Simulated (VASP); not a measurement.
# LiZn (Fd-3m) in VASP: a series of runs, part 2 of 2

VASP 6.6.1. Earlier steps stand in the parts before.

### 4 Single point, r2SCAN

This run uses another cell than the first one, of 14.16 Å³/atom.

POSCAR

```
LiZn
1.0
    0.0000000000      3.0478770000      3.0478770000
    3.0478770000      0.0000000000      3.0478770000
    3.0478770000      3.0478770000      0.0000000000
Li Zn
2 2
Direct
    0.0000000000      0.0000000000      0.0000000000
    0.2500000000      0.2500000000      0.2500000000
    0.5000000000      0.5000000000      0.5000000000
    0.7500000000      0.7500000000      0.7500000000
```

INCAR.step1

```
PREC = Accurate
ENCUT = 520
ISMEAR = -1
SIGMA = 0.1
LREAL = False
LASPH = True
NELM = 60
NBANDS = 23
GGA = PE
ALGO = Normal
EDIFF = 1E-4
LWAVE = True
LCHARG = False
```

INCAR.step2

```
PREC = Accurate
ENCUT = 520
EDIFF = 1E-6
ISMEAR = -1
SIGMA = 0.1
LREAL = False
LASPH = True
NELM = 60
ALGO = Normal
ISIF = 2
LWAVE = False
LCHARG = True
METAGGA = R2SCAN
LMIXTAU = True
LELF = True
LVHAR = True
NBANDS = 23
ISTART = 1
```

KPOINTS

```
regular mesh
0
Gamma
  10 10 10
```

Potentials or basis: VASP PAW PBE potentials, release 64 (Li_sv, Zn).

Started as:

```bash
> cat potpaw_PBE.64/Li_sv/POTCAR potpaw_PBE.64/Zn/POTCAR > POTCAR
> cp INCAR.step1 INCAR
> mpirun -np 1 vasp_std > vasp.out
> cp INCAR.step2 INCAR
> mpirun -np 1 vasp_std > vasp.out
```

OUTCAR:

```text
PREC = Accurate
   ENCUT = 520
   EDIFF = 1E-6
   ISMEAR = -1
   LREAL = False
   LASPH = True
   NELM = 60
   ISIF = 2
   METAGGA = R2SCAN
   ISTART = 1

 ion  position               nearest neighbor table
   1  0.000  0.000  0.000-   4 2.64   4 2.64   4 2.64   4 2.64
   2  0.250  0.250  0.250-   3 2.64   3 2.64   3 2.64   3 2.64
   3  0.500  0.500  0.500-   2 2.64   4 2.64   2 2.64   2 2.64   2 2.64   4 2.64   4 2.64   4 2.64

   4  0.750  0.750  0.750-   1 2.64   3 2.64   3 2.64   3 2.64   3 2.64   1 2.64   1 2.64   1 2.64

  LATTYP: Found a face centered cubic cell.
 ALAT       =     6.0957540000

  Lattice vectors:

 A1 = (   0.0000000000,   3.0478770000,   3.0478770000)
 A2 = (   3.0478770000,   0.0000000000,   3.0478770000)
 A3 = (   3.0478770000,   3.0478770000,   0.0000000000)

Analysis of symmetry for initial positions (statically):
=====================================================================
 Subroutine PRICEL returns:
 Original cell was already a primitive cell.

 Routine SETGRP: Setting up the symmetry group for a
 face centered cubic supercell.

 Subroutine GETGRP returns: Found 48 space group operations
 (whereof 24 operations were pure point group operations)
 out of a pool of 48 trial point group operations.

The static configuration has the point symmetry T_d .
 The point group associated with its full space group is O_h .

Analysis of symmetry for dynamics (positions and initial velocities):
=====================================================================
 Subroutine PRICEL returns:
 Original cell was already a primitive cell.

 Routine SETGRP: Setting up the symmetry group for a
 face centered cubic supercell.

 Subroutine GETGRP returns: Found 48 space group operations
 (whereof 24 operations were pure point group operations)
[... 122 lines left out ...]
   ISMEAR =    -1;   SIGMA  =   0.10  broadening in eV -4-tet -1-fermi 0-gaus
   EFERMI_NEDOS =   21; number of points for ismear=-14 and -15
   IALGO  =     38    algorithm
   IMIX   =      4    mixing-type and parameters
     AMIX     =   0.40;   BMIX     =  1.00
     AMIX_MAG =   1.60;   BMIX_MAG =  1.00
  volume/ion in A,a.u.               =      14.16        95.53
  Fermi-wavevector in a.u.,A,eV,Ry     =   1.324670  2.503264 23.874844  1.754752
  Thomas-Fermi vector in A             =   2.454188
   LORBIT       =      0    0 simple, 1 ext, 2 COOP (PROOUT), +10 PAW based schemes
   METAGGA = R2SCAN    functional components
   LHFCALC =     F    Hartree Fock is set to
   AEXX    =    0.0000 exact exchange contribution
   IVDW    =     0    specifies the selected vdW correction
   LEPSILON=     F    determine dielectric tensor
   LRPA    =     F    only Hartree local field effects (RPA)
 non-spin polarized calculation
  energy-cutoff  :      520.00
  volume of cell :       56.63
 maximum number of plane-waves:      1542
   NGX = 17   NGY = 17   NGZ = 17

 number of electron      30.0000018 magnetization

 Free energy of the ion-electron system (eV)
  ---------------------------------------------------
  ext. energy  EPLUGINS =         0.00000000
  ---------------------------------------------------
  free energy    TOTEN  =       -23.47842974 eV

  energy without entropy =      -23.43932759  energy(sigma->0) =      -23.45887867

 E-fermi :   2.1053     XC(G=0): -10.8071

 val. band max:        2.0484930969   @ k =  -0.4000   0.3000   0.0000
 cond. band min:       2.2187414669   @ k =  -0.3000   0.3000   0.1000
 fundamental gap:      0.1702483700
 Fermi energy:         2.1053169710

 k-point     1 :       0.0000    0.0000    0.0000
  band No.  band energies     occupation
      1     -45.3686      2.00000
      2     -45.3093      2.00000
      3      -6.0554      2.00000
      4      -5.4409      2.00000
      5      -5.4409      2.00000
      6      -5.4409      2.00000
[... 613 lines left out ...]
     22      14.2983      0.00000
     23      14.4162      0.00000

 [... further k-points ...]

------------------------ aborting loop because EDIFF is reached ----------------------------------------

  FORCE on cell =-STRESS in cart. coord.  units (eV):
  Direction    XX          YY          ZZ          XY          YZ          ZX
  --------------------------------------------------------------------------------------
  -------------------------------------------------------------------------------------
  Total       -0.0692507     -0.0692507     -0.0692507      0.0000000     -0.0000000      0.0000000
  in kB       -1.9593523     -1.9593523     -1.9593523      0.0000000     -0.0000000      0.0000000
  external PRESSURE =      -1.9593523 kB  Pullay stress =       0.0000000 kB

 VOLUME and BASIS-vectors are now :
 -----------------------------------------------------------------------------
  energy-cutoff  :      520.00
  volume of cell :       56.63
      direct lattice vectors                 reciprocal lattice vectors
     0.000000000  3.047877000  3.047877000    -0.164048615  0.164048615  0.164048615
     3.047877000  0.000000000  3.047877000     0.164048615 -0.164048615  0.164048615
     3.047877000  3.047877000  0.000000000     0.164048615  0.164048615 -0.164048615

 POSITION                                       TOTAL-FORCE (eV/Angst)
 -----------------------------------------------------------------------------------
      0.00000      0.00000      0.00000         0.000000      0.000000      0.000000
      1.52394      1.52394      1.52394        -0.000000      0.000000     -0.000000
      3.04788      3.04788      3.04788        -0.000000     -0.000000     -0.000000
      4.57182      4.57182      4.57182         0.000000      0.000000      0.000000
 -----------------------------------------------------------------------------------
    total drift:                               -0.000000     -0.000000      0.000000

  FREE ENERGIE OF THE ION-ELECTRON SYSTEM (eV)
  ---------------------------------------------------
  free  energy   TOTEN  =       -23.4784297424 eV

  energy  without entropy=      -23.4393275949  energy(sigma->0) =      -23.45887867
```

Run time: 2.1 min. Hardware: 1 thread of Intel Xeon Platinum 8124M at 3.00GHz (Skylake/Cascade Lake), shared host; peak memory 0.21 GiB.

What came out:

* Free energy: -23.4784 eV
* Band gap on the k mesh: zero (bands 15 and 16 overlap by 5.29 eV)

Caveat: the cutoff is under 1.25 times the usual one of these potentials, so pressure, stress and relaxed cells hold a basis-set (Pulay) error; the PAW data sets were made with another functional, which shifts forces and pressure a little.

### 5 Overview

| cell | gap on the mesh (eV) |
| --- | --- |
| a = 4.252 Å, angles 60.0°, 4 atoms | none |
| a = 4.281 Å, angles 60.0°, 4 atoms | none |
| a = 4.310 Å, angles 60.0°, 4 atoms | none |

Alike in all rows: task single point; level r2SCAN; potentials or basis VASP PAW PBE potentials, release 64 (Li_sv, Zn); no spin polarisation; k mesh 10 × 10 × 10; cutoff (eV) 520; smearing fermi-dirac 0.1 eV.

Caveats: the cutoff is under 1.25 times the usual one of these potentials, so pressure, stress and relaxed cells hold a basis-set (Pulay) error; the PAW data sets were made with another functional, which shifts forces and pressure a little.

Total energies depend on the potentials used, so only differences within one code and one set of settings carry meaning.
